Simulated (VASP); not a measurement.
# CsKICl (P4/mmm) in VASP: further runs

Runs on CsKICl. Level: PBEsol. Tasks: single point.

Program: VASP 6.6.1. These are calculated values, not measurements. Logs are shortened: lines on timing, memory, paths and dates and some standing lists are left out, and cuts for length are marked.

### Step 1. The cell of the first run

The structure is tetragonal, space group P4/mmm (No. 123). The conventional cell has a = 4.196 Å, b = 4.196 Å, c = 6.173 Å, α = 90.00°, β = 90.00°, γ = 90.00°. Within 3.9 Å of K (site symmetry 4/mmm) lie 4 I at 2.97 Å and 2 Cl at 3.09 Å. Within 3.9 Å of Cs (site symmetry 4/mmm) lie 4 Cl at 2.97 Å and 2 I at 3.09 Å. Within 3.9 Å of I (site symmetry 4/mmm) lie 4 K at 2.97 Å and 2 Cs at 3.09 Å. Within 3.9 Å of Cl (site symmetry 4/mmm) lie 4 Cs at 2.97 Å and 2 K at 3.09 Å.

### Step 2. Single point, PBEsol

Contents of INCAR:

```
SYSTEM = CsKICl
PREC = Accurate
ENCUT = 520
EDIFF = 1E-6
ISMEAR = 0
SIGMA = 0.01
LREAL = .False.
LASPH = .True.
NELM = 60
ALGO = Normal
ISIF = 2
LWAVE = .False.
LCHARG = .False.
GGA = PS
NBANDS = 24
```

Contents of KPOINTS:

```
regular mesh
0
Gamma
  4 4 4
  0 0 0
```

Contents of POSCAR:

```
CsKICl
1.0
    4.1957147674      0.0000000000      0.0000000000
    0.0000000000      4.1957147674      0.0000000000
    0.0000000000      0.0000000000      6.1732331779
K Cs I Cl
1 1 1 1
Direct
    0.0000000000      0.0000000000      0.0000000000
    0.5000000000      0.5000000000      0.5000000000
    0.5000000000      0.5000000000      0.0000000000
    0.0000000000      0.0000000000      0.5000000000
```

Potentials or basis: VASP PAW PBE potentials, release 64 (K_sv, Cs_sv, I, Cl).

The run is started by

```sh
cat potpaw_PBE.64/K_sv/POTCAR potpaw_PBE.64/Cs_sv/POTCAR potpaw_PBE.64/I/POTCAR potpaw_PBE.64/Cl/POTCAR > POTCAR
mpirun -np 1 vasp_std > vasp.out
```

OUTCAR:

```text
SYSTEM = CsKICl
   PREC = Accurate
   ENCUT = 520
   EDIFF = 1E-6
   ISMEAR = 0
   LREAL = .False.
   LASPH = .True.
   NELM = 60
   ISIF = 2
   GGA = PS

 ion  position               nearest neighbor table
   1  0.000  0.000  0.000-   3 2.97   3 2.97   3 2.97   3 2.97   4 3.09   4 3.09
   2  0.500  0.500  0.500-   3 3.09   3 3.09
   3  0.500  0.500  0.000-   1 2.97   1 2.97   1 2.97   1 2.97   2 3.09   2 3.09
   4  0.000  0.000  0.500-   1 3.09   1 3.09

  LATTYP: Found a simple tetragonal cell.
 ALAT       =     4.1957147674
 C/A-ratio  =     1.4713186001

  Lattice vectors:

 A1 = (   4.1957147674,   0.0000000000,   0.0000000000)
 A2 = (   0.0000000000,   4.1957147674,   0.0000000000)
 A3 = (   0.0000000000,   0.0000000000,   6.1732331779)

Analysis of symmetry for initial positions (statically):
=====================================================================
 Subroutine PRICEL returns:
 Original cell was already a primitive cell.

 Routine SETGRP: Setting up the symmetry group for a
 simple tetragonal supercell.

 Subroutine GETGRP returns: Found 16 space group operations
 (whereof 16 operations were pure point group operations)
 out of a pool of 16 trial point group operations.

The static configuration has the point symmetry D_4h.

Analysis of symmetry for dynamics (positions and initial velocities):
=====================================================================
 Subroutine PRICEL returns:
 Original cell was already a primitive cell.

 Routine SETGRP: Setting up the symmetry group for a
 simple tetragonal supercell.

 Subroutine GETGRP returns: Found 16 space group operations
 (whereof 16 operations were pure point group operations)
 out of a pool of 16 trial point group operations.

The dynamic configuration has the point symmetry D_4h.

 Subroutine INISYM returns: Found 16 space group operations
 (whereof 16 operations are pure point group operations),
 and found     1 'primitive' translations

----------------------------------------------------------------------------------------

                                     Primitive cell
[... 81 lines left out ...]
   ICHARG =      2    charge: 1-file 2-atom 10-const
   ISPIN  =      1    spin polarized calculation?
   LNONCOLLINEAR =      F non collinear calculations
   LSORBIT =      F    spin-orbit coupling
   LASPH  =      T    aspherical Exc in radial PAW
   ENCUT  =  520.0 eV  38.22 Ry    6.18 a.u.   7.80  7.80 11.48*2*pi/ulx,y,z
   NELM   =     60;   NELMIN=  2; NELMDL= -5     # of ELM steps
   EDIFF  = 0.1E-05   stopping-criterion for ELM
   LREAL  =      F    real-space projection
   EDIFFG = 0.1E-04   stopping-criterion for IOM
   NSW    =      0    number of steps for IOM
   IBRION =     -1    ionic relax: 0-MD 1-quasi-New 2-CG
   NFREE  =      0    steps in history (QN), initial steepest desc. (CG)
   ISIF   =      2    stress and relaxation
   ISYM   =      2    0-nonsym 1-usesym 2-fastsym
   POTIM  = 0.5000    time-step for ionic-motion
   TEBEG  =    0.0;   TEEND  =   0.0 temperature during run
   PSTRESS=    0.0 pullay stress
   NELECT =      32.0000    total number of electrons
   NUPDOWN=      -1.0000    fix difference up-down
   EMIN   =  10.00;   EMAX   =-10.00  energy-range for DOS
   EFERMI =   0.00;   METHOD = LEGACY
   ISMEAR =     0;   SIGMA  =   0.01  broadening in eV -4-tet -1-fermi 0-gaus
   EFERMI_NEDOS =   21; number of points for ismear=-14 and -15
   IALGO  =     38    algorithm
   IMIX   =      4    mixing-type and parameters
     AMIX     =   0.40;   BMIX     =  1.00
     AMIX_MAG =   1.60;   BMIX_MAG =  1.00
  volume/ion in A,a.u.               =      27.17       183.34
  Fermi-wavevector in a.u.,A,eV,Ry     =   1.089139  2.058174 16.139553  1.186224
  Thomas-Fermi vector in A             =   2.225336
   LORBIT       =      0    0 simple, 1 ext, 2 COOP (PROOUT), +10 PAW based schemes
   GGA     = PS    functional components
   LHFCALC =     F    Hartree Fock is set to
   AEXX    =    0.0000 exact exchange contribution
   IVDW    =     0    specifies the selected vdW correction
   LEPSILON=     F    determine dielectric tensor
   LRPA    =     F    only Hartree local field effects (RPA)
 non-spin polarized calculation
 Gauss-broadening in eV      SIGMA  =   0.01
  energy-cutoff  :      520.00
  volume of cell :      108.67
 maximum number of plane-waves:      2952
 NGX is ok and might be reduce to    32
   NGX = 15   NGY = 15   NGZ = 23

 number of electron      31.9999995 magnetization

 Free energy of the ion-electron system (eV)
  ---------------------------------------------------
  ext. energy  EPLUGINS =         0.00000000
  ---------------------------------------------------
  free energy    TOTEN  =        -9.92540192 eV

  energy without entropy =       -9.92540192  energy(sigma->0) =       -9.92540192

 E-fermi :   3.3850     XC(G=0):  -9.4661

 val. band max:        3.2597153845   @ k =   0.5000   0.5000   0.0000
 cond. band min:       5.8041779309   @ k =   0.5000   0.5000   0.0000
 fundamental gap:      2.5444625464
 Fermi energy:         3.3850088189

 k-point     1 :       0.0000    0.0000    0.0000
  band No.  band energies     occupation
      1     -25.6763      2.00000
      2     -16.8216      2.00000
      3     -10.8494      2.00000
      4      -9.4341      2.00000
      5      -9.4341      2.00000
      6      -9.3538      2.00000
[... 475 lines left out ...]
     23      12.0732      0.00000
     24      12.7456      0.00000

------------------------ aborting loop because EDIFF is reached ----------------------------------------

  FORCE on cell =-STRESS in cart. coord.  units (eV):
  Direction    XX          YY          ZZ          XY          YZ          ZX
  --------------------------------------------------------------------------------------
  -------------------------------------------------------------------------------------
  Total       13.7994798     13.7994798     13.7720572      0.0000000      0.0000000     -0.0000000
  in kB      203.4457887    203.4457887    203.0414963      0.0000000      0.0000000     -0.0000000
  external PRESSURE =     203.3110246 kB  Pullay stress =       0.0000000 kB

 VOLUME and BASIS-vectors are now :
 -----------------------------------------------------------------------------
  energy-cutoff  :      520.00
  volume of cell :      108.67
      direct lattice vectors                 reciprocal lattice vectors
     4.195714767  0.000000000  0.000000000     0.238338413  0.000000000  0.000000000
     0.000000000  4.195714767  0.000000000     0.000000000  0.238338413  0.000000000
     0.000000000  0.000000000  6.173233178     0.000000000  0.000000000  0.161989669

 POSITION                                       TOTAL-FORCE (eV/Angst)
 -----------------------------------------------------------------------------------
      0.00000      0.00000      0.00000         0.000000      0.000000      0.000000
      2.09786      2.09786      3.08662         0.000000      0.000000      0.000000
      2.09786      2.09786      0.00000         0.000000      0.000000      0.000000
      0.00000      0.00000      3.08662         0.000000      0.000000      0.000000
 -----------------------------------------------------------------------------------
    total drift:                                0.000000     -0.000000     -0.000000

  FREE ENERGIE OF THE ION-ELECTRON SYSTEM (eV)
  ---------------------------------------------------
  free  energy   TOTEN  =        -9.9254019241 eV

  energy  without entropy=       -9.9254019241  energy(sigma->0) =       -9.92540192
```

It took 25 s on 1 thread of Intel Xeon 6975P-C (Granite Rapids), shared host; peak memory 0.23 GiB.

Results:

```yaml
Free_energy: -9.9254 eV
Pressure: 20.3 GPa
Band_gap_on_the_k_mesh: 2.54 eV, direct
```

Caveat: the PAW data sets were made with another functional, which shifts forces and pressure a little; spin-orbit coupling is left out, which moves the levels of the heavy elements. A k mesh can miss the band edges.

### Step 3. Single point, PBEsol

This run uses another cell than the first one, of 31.19 Å³/atom, 1.148 times its volume.

Contents of INCAR:

```
PREC     = Accurate       # precision mode
ENCUT    = 520            # plane-wave cutoff, eV
EDIFF    = 1E-6           # SCF threshold, eV
ISMEAR   = 0              # smearing method
SIGMA    = 0.01           # smearing width, eV
LREAL    = False          # projectors in reciprocal space
LASPH    = True           # aspherical terms in the spheres
NELM     = 80             # most SCF steps
ALGO     = Normal         # electronic algorithm
ISIF     = 2              # what is computed and relaxed
LWAVE    = False          # write WAVECAR
LCHARG   = False          # write CHGCAR
GGA      = PS             # functional
NBANDS   = 24             # bands
```

Contents of KPOINTS:

```
Automatic mesh
0
Gamma
  4 4 4
```

Contents of POSCAR:

```
CsKICl
1.0
    4.3896288659      0.0000000000      0.0000000000
    0.0000000000      4.3896288659      0.0000000000
    0.0000000000      0.0000000000      6.4747054018
K Cs I Cl
1 1 1 1
Direct
    0.0000000000      0.0000000000      0.0000000000
    0.5000000000      0.5000000000      0.5000000000
    0.5000000000      0.5000000000      0.0000000000
    0.0000000000      0.0000000000      0.5000000000
```

Potentials or basis: VASP PAW PBE potentials, release 64 (K_sv, Cs_sv, I, Cl).

The run is started by

```sh
cat potpaw_PBE.64/K_sv/POTCAR potpaw_PBE.64/Cs_sv/POTCAR potpaw_PBE.64/I/POTCAR potpaw_PBE.64/Cl/POTCAR > POTCAR
mpirun -np 1 vasp_std > vasp.out
```

Run time: 31 s. Hardware: 1 thread of Intel Xeon 6975P-C (Granite Rapids), shared host; peak memory 0.26 GiB.

It converged, with:

* Free energy: -11.4049 eV
* Pressure: 10.2 GPa
* Band gap on the k mesh: 3.51 eV, direct

Levels at points of the mesh, in eV from the valence-band top:
```
           k point  band 12  band 13  band 14  band 15  band 16  band 17  band 18  band 19  band 20  band 21
(0.00, 0.00, 0.00)    -1.00    -1.00    -0.70    -0.70    -0.25     3.56     4.30     5.41     5.68     5.68
(0.50, 0.00, 0.00)    -2.24    -2.04    -1.93    -1.21    -0.23     5.03     5.99     6.66     6.79     7.02
(0.50, 0.50, 0.00)    -1.57    -1.57    -0.67    -0.67     0.00     3.51     3.51     5.82     7.40     8.23
(0.00, 0.00, 0.50)    -1.93    -1.00    -1.00    -0.81    -0.81     4.14     4.40     5.52     5.91     7.05
(0.50, 0.00, 0.50)    -2.32    -2.05    -1.78    -1.71    -1.30     5.84     5.93     6.95     6.95     8.39
(0.50, 0.50, 0.50)    -1.73    -1.73    -1.60    -0.68    -0.68     5.42     5.42     5.82     5.82     6.65
```

Caveat: the PAW data sets were made with another functional, which shifts forces and pressure a little; spin-orbit coupling is left out, which moves the levels of the heavy elements. Expect the measured gap to be larger: semilocal functionals such as PBEsol lack the derivative discontinuity.
